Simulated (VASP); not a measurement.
# YSi2 (P6/mmm) in VASP: further runs, part 2 of 2

VASP 6.6.1. The steps go on from the part before.

## Step 4: Single point, PBEsol (21.57 Å³/atom)

This run uses another cell than the first one, of 21.57 Å³/atom.

The input, INCAR:

```
PREC = Accurate ; ENCUT = 520
EDIFF = 1E-6 ; ISMEAR = 1
SIGMA = 0.35 ; LREAL = False
LASPH = True ; NELM = 80
ALGO = Normal ; ISIF = 2
LWAVE = False ; LCHARG = False
GGA = PS ; NBANDS = 16
```

The input, KPOINTS:

```
regular mesh
0
Gamma
  12 12 12
```

The input, POSCAR:

```
YSi2
1.0
    4.3551849480      0.0000000000      0.0000000000
   -2.1775924740      3.7717008032      0.0000000000
    0.0000000000      0.0000000000      3.9388292670
Y Si
1 2
Direct
    0.0000000000      0.0000000000      0.0000000000
    0.3333333333      0.6666666667      0.5000000000
    0.6666666667      0.3333333333      0.5000000000
```

Potentials or basis: VASP PAW PBE potentials, release 64 (Y_sv, Si).

Launch:

```bash
$ cat potpaw_PBE.64/Y_sv/POTCAR potpaw_PBE.64/Si/POTCAR > POTCAR
$ mpirun -np 1 vasp_std > vasp.out
```

OUTCAR:

```text
PREC = Accurate
   ENCUT = 520
   EDIFF = 1E-6
   ISMEAR = 1
   LREAL = False
   LASPH = True
   NELM = 80
   ISIF = 2
   GGA = PS

 ion  position               nearest neighbor table
   1  0.000  0.000  0.000-   2 3.19   3 3.19   2 3.19   3 3.19   3 3.19   3 3.19   2 3.19   2 3.19
                             3 3.19   3 3.19   2 3.19   2 3.19
   2  0.333  0.667  0.500-   3 2.51   3 2.51   3 2.51   1 3.19   1 3.19   1 3.19   1 3.19   1 3.19
                             1 3.19
   3  0.667  0.333  0.500-   2 2.51   2 2.51   2 2.51   1 3.19   1 3.19   1 3.19   1 3.19   1 3.19
                             1 3.19

  LATTYP: Found a hexagonal cell.
[... 647 lines left out ...]

 [... further k-points ...]
[... 5 lines left out ...]
  --------------------------------------------------------------------------------------
  -------------------------------------------------------------------------------------
  Total       -4.8571516     -4.8571516     -2.5186196      0.0000000     -0.0000000      0.0000000
  in kB     -120.2766304   -120.2766304    -62.3680504      0.0000000     -0.0000000      0.0000000
  external PRESSURE =    -100.9737704 kB  Pullay stress =       0.0000000 kB

 VOLUME and BASIS-vectors are now :
 -----------------------------------------------------------------------------
  energy-cutoff  :      520.00
  volume of cell :       64.70
      direct lattice vectors                 reciprocal lattice vectors
     4.355184948  0.000000000  0.000000000     0.229611374  0.132566189  0.000000000
    -2.177592474  3.771700803  0.000000000     0.000000000  0.265132377  0.000000000
     0.000000000  0.000000000  3.938829267     0.000000000  0.000000000  0.253882545

 POSITION                                       TOTAL-FORCE (eV/Angst)
 -----------------------------------------------------------------------------------
      0.00000      0.00000      0.00000         0.000000     -0.000000      0.000000
     -0.00000      2.51447      1.96941         0.000000     -0.000000      0.000000
      2.17759      1.25723      1.96941        -0.000000      0.000000      0.000000
 -----------------------------------------------------------------------------------
    total drift:                                0.000000     -0.000000      0.000000

  FREE ENERGIE OF THE ION-ELECTRON SYSTEM (eV)
  ---------------------------------------------------
  free  energy   TOTEN  =       -19.8005528704 eV

  energy  without entropy=      -19.7949176225  energy(sigma->0) =      -19.79867445
```

OSZICAR:

```text
N       E                     dE             d eps       ncg     rms          rms(c)
DAV:   1     0.445951479544E+02    0.44595E+02   -0.85958E+03  4256   0.105E+03
DAV:   2    -0.182354687437E+02   -0.62831E+02   -0.61072E+02  5608   0.197E+02
DAV:   3    -0.206815478654E+02   -0.24461E+01   -0.24309E+01  6872   0.283E+01
DAV:   4    -0.207311982774E+02   -0.49650E-01   -0.49626E-01  5408   0.415E+00
DAV:   5    -0.207323862164E+02   -0.11879E-02   -0.11879E-02  6704   0.518E-01    0.213E+01
DAV:   6    -0.199086705309E+02    0.82372E+00   -0.16773E+00  5392   0.582E+00    0.158E+01
DAV:   7    -0.198236496334E+02    0.85021E-01   -0.92074E-01  6152   0.446E+00    0.490E+00
DAV:   8    -0.198064155935E+02    0.17234E-01   -0.31177E-01  4936   0.258E+00    0.412E-01
DAV:   9    -0.198011427979E+02    0.52728E-02   -0.48858E-02  4888   0.100E+00    0.261E-01
DAV:  10    -0.198005628707E+02    0.57993E-03   -0.47241E-03  5032   0.371E-01    0.196E-01
DAV:  11    -0.198005568101E+02    0.60606E-05   -0.32777E-04  5464   0.123E-01    0.123E-01
DAV:  12    -0.198005525621E+02    0.42479E-05   -0.22560E-05  5304   0.390E-02    0.164E-02
DAV:  13    -0.198005528704E+02   -0.30825E-06   -0.78687E-07  4568   0.549E-03
   1 F= -.19800553E+02 E0= -.19798674E+02  d E =-.563525E-02
```

stdout:

```text
POSCAR found type information on POSCAR Y Si
 POSCAR found :  2 types and       3 ions
 scaLAPACK will be used
 -----------------------------------------------------------------------------
|                                                                             |
|                                                                             |
|     You enforced a specific xc type in the INCAR file but a different       |
|     I HOPE YOU KNOW WHAT YOU ARE DOING!                                     |
|                                                                             |
 -----------------------------------------------------------------------------

 LDA part: xc-table for (Slater+PW92), standard interpolation
 POSCAR, INCAR and KPOINTS ok, starting setup
 FFT: planning ... GRIDC
 FFT: planning ... GRID_SOFT
 FFT: planning ... GRID
 WAVECAR not read
 entering main loop
```

Wall time 69 s (1 thread of AMD EPYC 9R45 (Zen 5), shared host); peak memory 0.27 GiB.

Results:

| Property | Result |
| --- | --- |
| Free energy | -19.8006 eV |
| Pressure | -10.1 GPa |
| Band gap on the k mesh | zero (an odd number of electrons rules out a gap without spin polarisation) |

Caveat: the stress differs along the axes, from -12 to -6 GPa; so wide a smearing shifts energies and pressures; the PAW data sets were made with another functional, which shifts forces and pressure a little.

## Step 5: Single point, PBEsol (21.57 Å³/atom)

This run uses another cell than the first one, of 21.57 Å³/atom.

The input, INCAR:

```
PREC     = Accurate       # precision mode
ENCUT    = 520            # plane-wave cutoff, eV
EDIFF    = 1E-6           # SCF threshold, eV
ISMEAR   = 1              # smearing method
SIGMA    = 0.35           # smearing width, eV
LREAL    = F              # projectors in reciprocal space
LASPH    = T              # aspherical terms in the spheres
NELM     = 80             # most SCF steps
ALGO     = Normal         # electronic algorithm
ISIF     = 2              # what is computed and relaxed
LWAVE    = F              # write WAVECAR
LCHARG   = F              # write CHGCAR
GGA      = PS             # functional
NBANDS   = 16             # bands
```

KPOINTS is that of step 4.

The input, POSCAR:

```
YSi2
1.0
    4.1003767533      0.0000000000      0.0000000000
   -2.0501883766      3.5510304335      0.0000000000
    0.0000000000      0.0000000000      4.4435782876
Y Si
1 2
Direct
    0.0000000000      0.0000000000      0.0000000000
    0.3333333333      0.6666666667      0.5000000000
    0.6666666667      0.3333333333      0.5000000000
```

Potentials or basis: VASP PAW PBE potentials, release 64 (Y_sv, Si).

Launch:

```bash
$ cat potpaw_PBE.64/Y_sv/POTCAR potpaw_PBE.64/Si/POTCAR > POTCAR
$ mpirun -np 1 vasp_std > vasp.out
```

OUTCAR:

```text
PREC = Accurate
   ENCUT = 520
   EDIFF = 1E-6
   ISMEAR = 1
   LREAL = F
   LASPH = T
   NELM = 80
   ISIF = 2
   GGA = PS

 ion  position               nearest neighbor table
   1  0.000  0.000  0.000-   2 3.25   3 3.25   2 3.25   3 3.25   3 3.25   3 3.25   2 3.25   2 3.25
                             3 3.25   3 3.25   2 3.25   2 3.25
   2  0.333  0.667  0.500-   3 2.37   3 2.37   3 2.37   1 3.25   1 3.25   1 3.25   1 3.25   1 3.25
                             1 3.25
   3  0.667  0.333  0.500-   2 2.37   2 2.37   2 2.37   1 3.25   1 3.25   1 3.25   1 3.25   1 3.25
                             1 3.25

  LATTYP: Found a hexagonal cell.
 ALAT       =     4.1003767533
 C/A-ratio  =     1.0837000000

  Lattice vectors:

 A1 = (   4.1003767533,   0.0000000000,   0.0000000000)
 A2 = (  -2.0501883766,   3.5510304335,   0.0000000000)
 A3 = (   0.0000000000,   0.0000000000,   4.4435782876)

Analysis of symmetry for initial positions (statically):
=====================================================================
 Subroutine PRICEL returns:
 Original cell was already a primitive cell.

 Routine SETGRP: Setting up the symmetry group for a
 hexagonal supercell.

 Subroutine GETGRP returns: Found 24 space group operations
 (whereof 24 operations were pure point group operations)
 out of a pool of 24 trial point group operations.

The static configuration has the point symmetry D_6h.

Analysis of symmetry for dynamics (positions and initial velocities):
=====================================================================
 Subroutine PRICEL returns:
 Original cell was already a primitive cell.

 Routine SETGRP: Setting up the symmetry group for a
 hexagonal supercell.

 Subroutine GETGRP returns: Found 24 space group operations
 (whereof 24 operations were pure point group operations)
 out of a pool of 24 trial point group operations.

The dynamic configuration has the point symmetry D_6h.

 Subroutine INISYM returns: Found 24 space group operations
 (whereof 24 operations are pure point group operations),
 and found     1 'primitive' translations

[... 113 lines left out ...]
   IALGO  =     38    algorithm
   IMIX   =      4    mixing-type and parameters
     AMIX     =   0.40;   BMIX     =  1.00
     AMIX_MAG =   1.60;   BMIX_MAG =  1.00
  volume/ion in A,a.u.               =      21.57       145.54
  Fermi-wavevector in a.u.,A,eV,Ry     =   1.088151  2.056307 16.110276  1.184072
  Thomas-Fermi vector in A             =   2.224326
   LORBIT       =      0    0 simple, 1 ext, 2 COOP (PROOUT), +10 PAW based schemes
   GGA     = PS    functional components
   LHFCALC =     F    Hartree Fock is set to
   AEXX    =    0.0000 exact exchange contribution
   IVDW    =     0    specifies the selected vdW correction
   LEPSILON=     F    determine dielectric tensor
   LRPA    =     F    only Hartree local field effects (RPA)
 non-spin polarized calculation
 Methfessel and Paxton  Order N= 1 SIGMA  =   0.35
  energy-cutoff  :      520.00
  volume of cell :       64.70
 maximum number of plane-waves:      1775
   NGX = 15   NGY = 15   NGZ = 17

 number of electron      18.9999999 magnetization

 Free energy of the ion-electron system (eV)
  ---------------------------------------------------
  ext. energy  EPLUGINS =         0.00000000
  ---------------------------------------------------
  free energy    TOTEN  =       -19.74492464 eV

  energy without entropy =      -19.74042218  energy(sigma->0) =      -19.74342382

 E-fermi :   6.0466     XC(G=0): -10.1335

 val. band max:        6.0270886102   @ k =   0.0000   0.0000   0.2500
 cond. band min:       6.0568357215   @ k =   0.2500   0.1667   0.1667
 fundamental gap:      0.0297471113
 Fermi energy:         6.0466367313

 k-point     1 :       0.0000    0.0000    0.0000
  band No.  band energies     occupation
      1     -37.1445      2.00000
      2     -17.1393      2.00000
      3     -17.0839      2.00000
      4     -17.0839      2.00000
      5      -5.7065      2.00000
      6       3.1063      2.00000
[... 433 lines left out ...]
      3     -17.1268      2.00000
      4     -17.1062      2.00000
      5      -4.4668      2.00000
      6      -0.8408      2.00000
[... 8 lines left out ...]
     15      10.0333     -0.00000
     16      10.8327     -0.00000

 [... further k-points ...]
[... 5 lines left out ...]
  --------------------------------------------------------------------------------------
  -------------------------------------------------------------------------------------
  Total       -2.4969227     -2.4969227     -5.8352452     -0.0000000      0.0000000     -0.0000000
  in kB      -61.8307741    -61.8307741   -144.4969554     -0.0000000      0.0000000     -0.0000000
  external PRESSURE =     -89.3861679 kB  Pullay stress =       0.0000000 kB

 VOLUME and BASIS-vectors are now :
 -----------------------------------------------------------------------------
  energy-cutoff  :      520.00
  volume of cell :       64.70
      direct lattice vectors                 reciprocal lattice vectors
     4.100376753  0.000000000  0.000000000     0.243880029  0.140804200  0.000000000
    -2.050188377  3.551030433  0.000000000     0.000000000  0.281608400  0.000000000
     0.000000000  0.000000000  4.443578288     0.000000000  0.000000000  0.225043858

 POSITION                                       TOTAL-FORCE (eV/Angst)
 -----------------------------------------------------------------------------------
      0.00000      0.00000      0.00000        -0.000000      0.000000      0.000000
     -0.00000      2.36735      2.22179        -0.000000      0.000000      0.000000
      2.05019      1.18368      2.22179         0.000000     -0.000000     -0.000000
 -----------------------------------------------------------------------------------
    total drift:                                0.000000     -0.000000      0.000000

  FREE ENERGIE OF THE ION-ELECTRON SYSTEM (eV)
  ---------------------------------------------------
  free  energy   TOTEN  =       -19.7449246409 eV

  energy  without entropy=      -19.7404221809  energy(sigma->0) =      -19.74342382
```

stdout:

```text
POSCAR found type information on POSCAR Y Si
 POSCAR found :  2 types and       3 ions
 scaLAPACK will be used
 -----------------------------------------------------------------------------
|                                                                             |
|                                                                             |
|     You enforced a specific xc type in the INCAR file but a different       |
|     I HOPE YOU KNOW WHAT YOU ARE DOING!                                     |
|                                                                             |
 -----------------------------------------------------------------------------

 LDA part: xc-table for (Slater+PW92), standard interpolation
 POSCAR, INCAR and KPOINTS ok, starting setup
 FFT: planning ... GRIDC
 FFT: planning ... GRID_SOFT
 FFT: planning ... GRID
 WAVECAR not read
 entering main loop
```

It took 89 s on 1 thread of AMD EPYC 9R45 (Zen 5), shared host; peak memory 0.26 GiB.

Results:

| Item | Value |
| --- | --- |
| Free energy | -19.7449 eV |
| Pressure | -8.9 GPa |
| Band gap on the k mesh | zero (an odd number of electrons rules out a gap without spin polarisation) |

Caveat: the stress differs along the axes, from -14 to -6 GPa; so wide a smearing shifts energies and pressures; the PAW data sets were made with another functional, which shifts forces and pressure a little.

## Step 6: The runs side by side

| cell | gap on the mesh (eV) | pressure (GPa) |
| --- | --- | --- |
| a = 4.261, b = 4.261, c = 3.972 Å, angles 90.0, 90.0, 120.0°, 3 atoms | none | -8.3 |
| a = 4.269, b = 4.269, c = 4.100 Å, angles 90.0, 90.0, 120.0°, 3 atoms | none | -9.9 |
| a = 4.355, b = 4.355, c = 3.939 Å, angles 90.0, 90.0, 120.0°, 3 atoms | none | -10.1 |
| a = 4.100, b = 4.100, c = 4.444 Å, angles 90.0, 90.0, 120.0°, 3 atoms | none | -8.9 |

Alike in all rows: task single point; level PBEsol; potentials or basis VASP PAW PBE potentials, release 64 (Y_sv, Si); no spin polarisation; k mesh 12 × 12 × 12; cutoff (eV) 520; smearing methfessel-paxton 0.35 eV.

Caveats: so wide a smearing shifts energies and pressures; the PAW data sets were made with another functional, which shifts forces and pressure a little; the cell stands under tension (at least some runs); the stress differs along the axes, from -12 to -6 GPa (at least some runs); the stress differs along the axes, from -14 to -6 GPa (at least some runs).

Total energies depend on the potentials used, so only differences within one code and one set of settings carry meaning.

The gap in the log of VASP goes by the Fermi energy; the results here count the filled bands.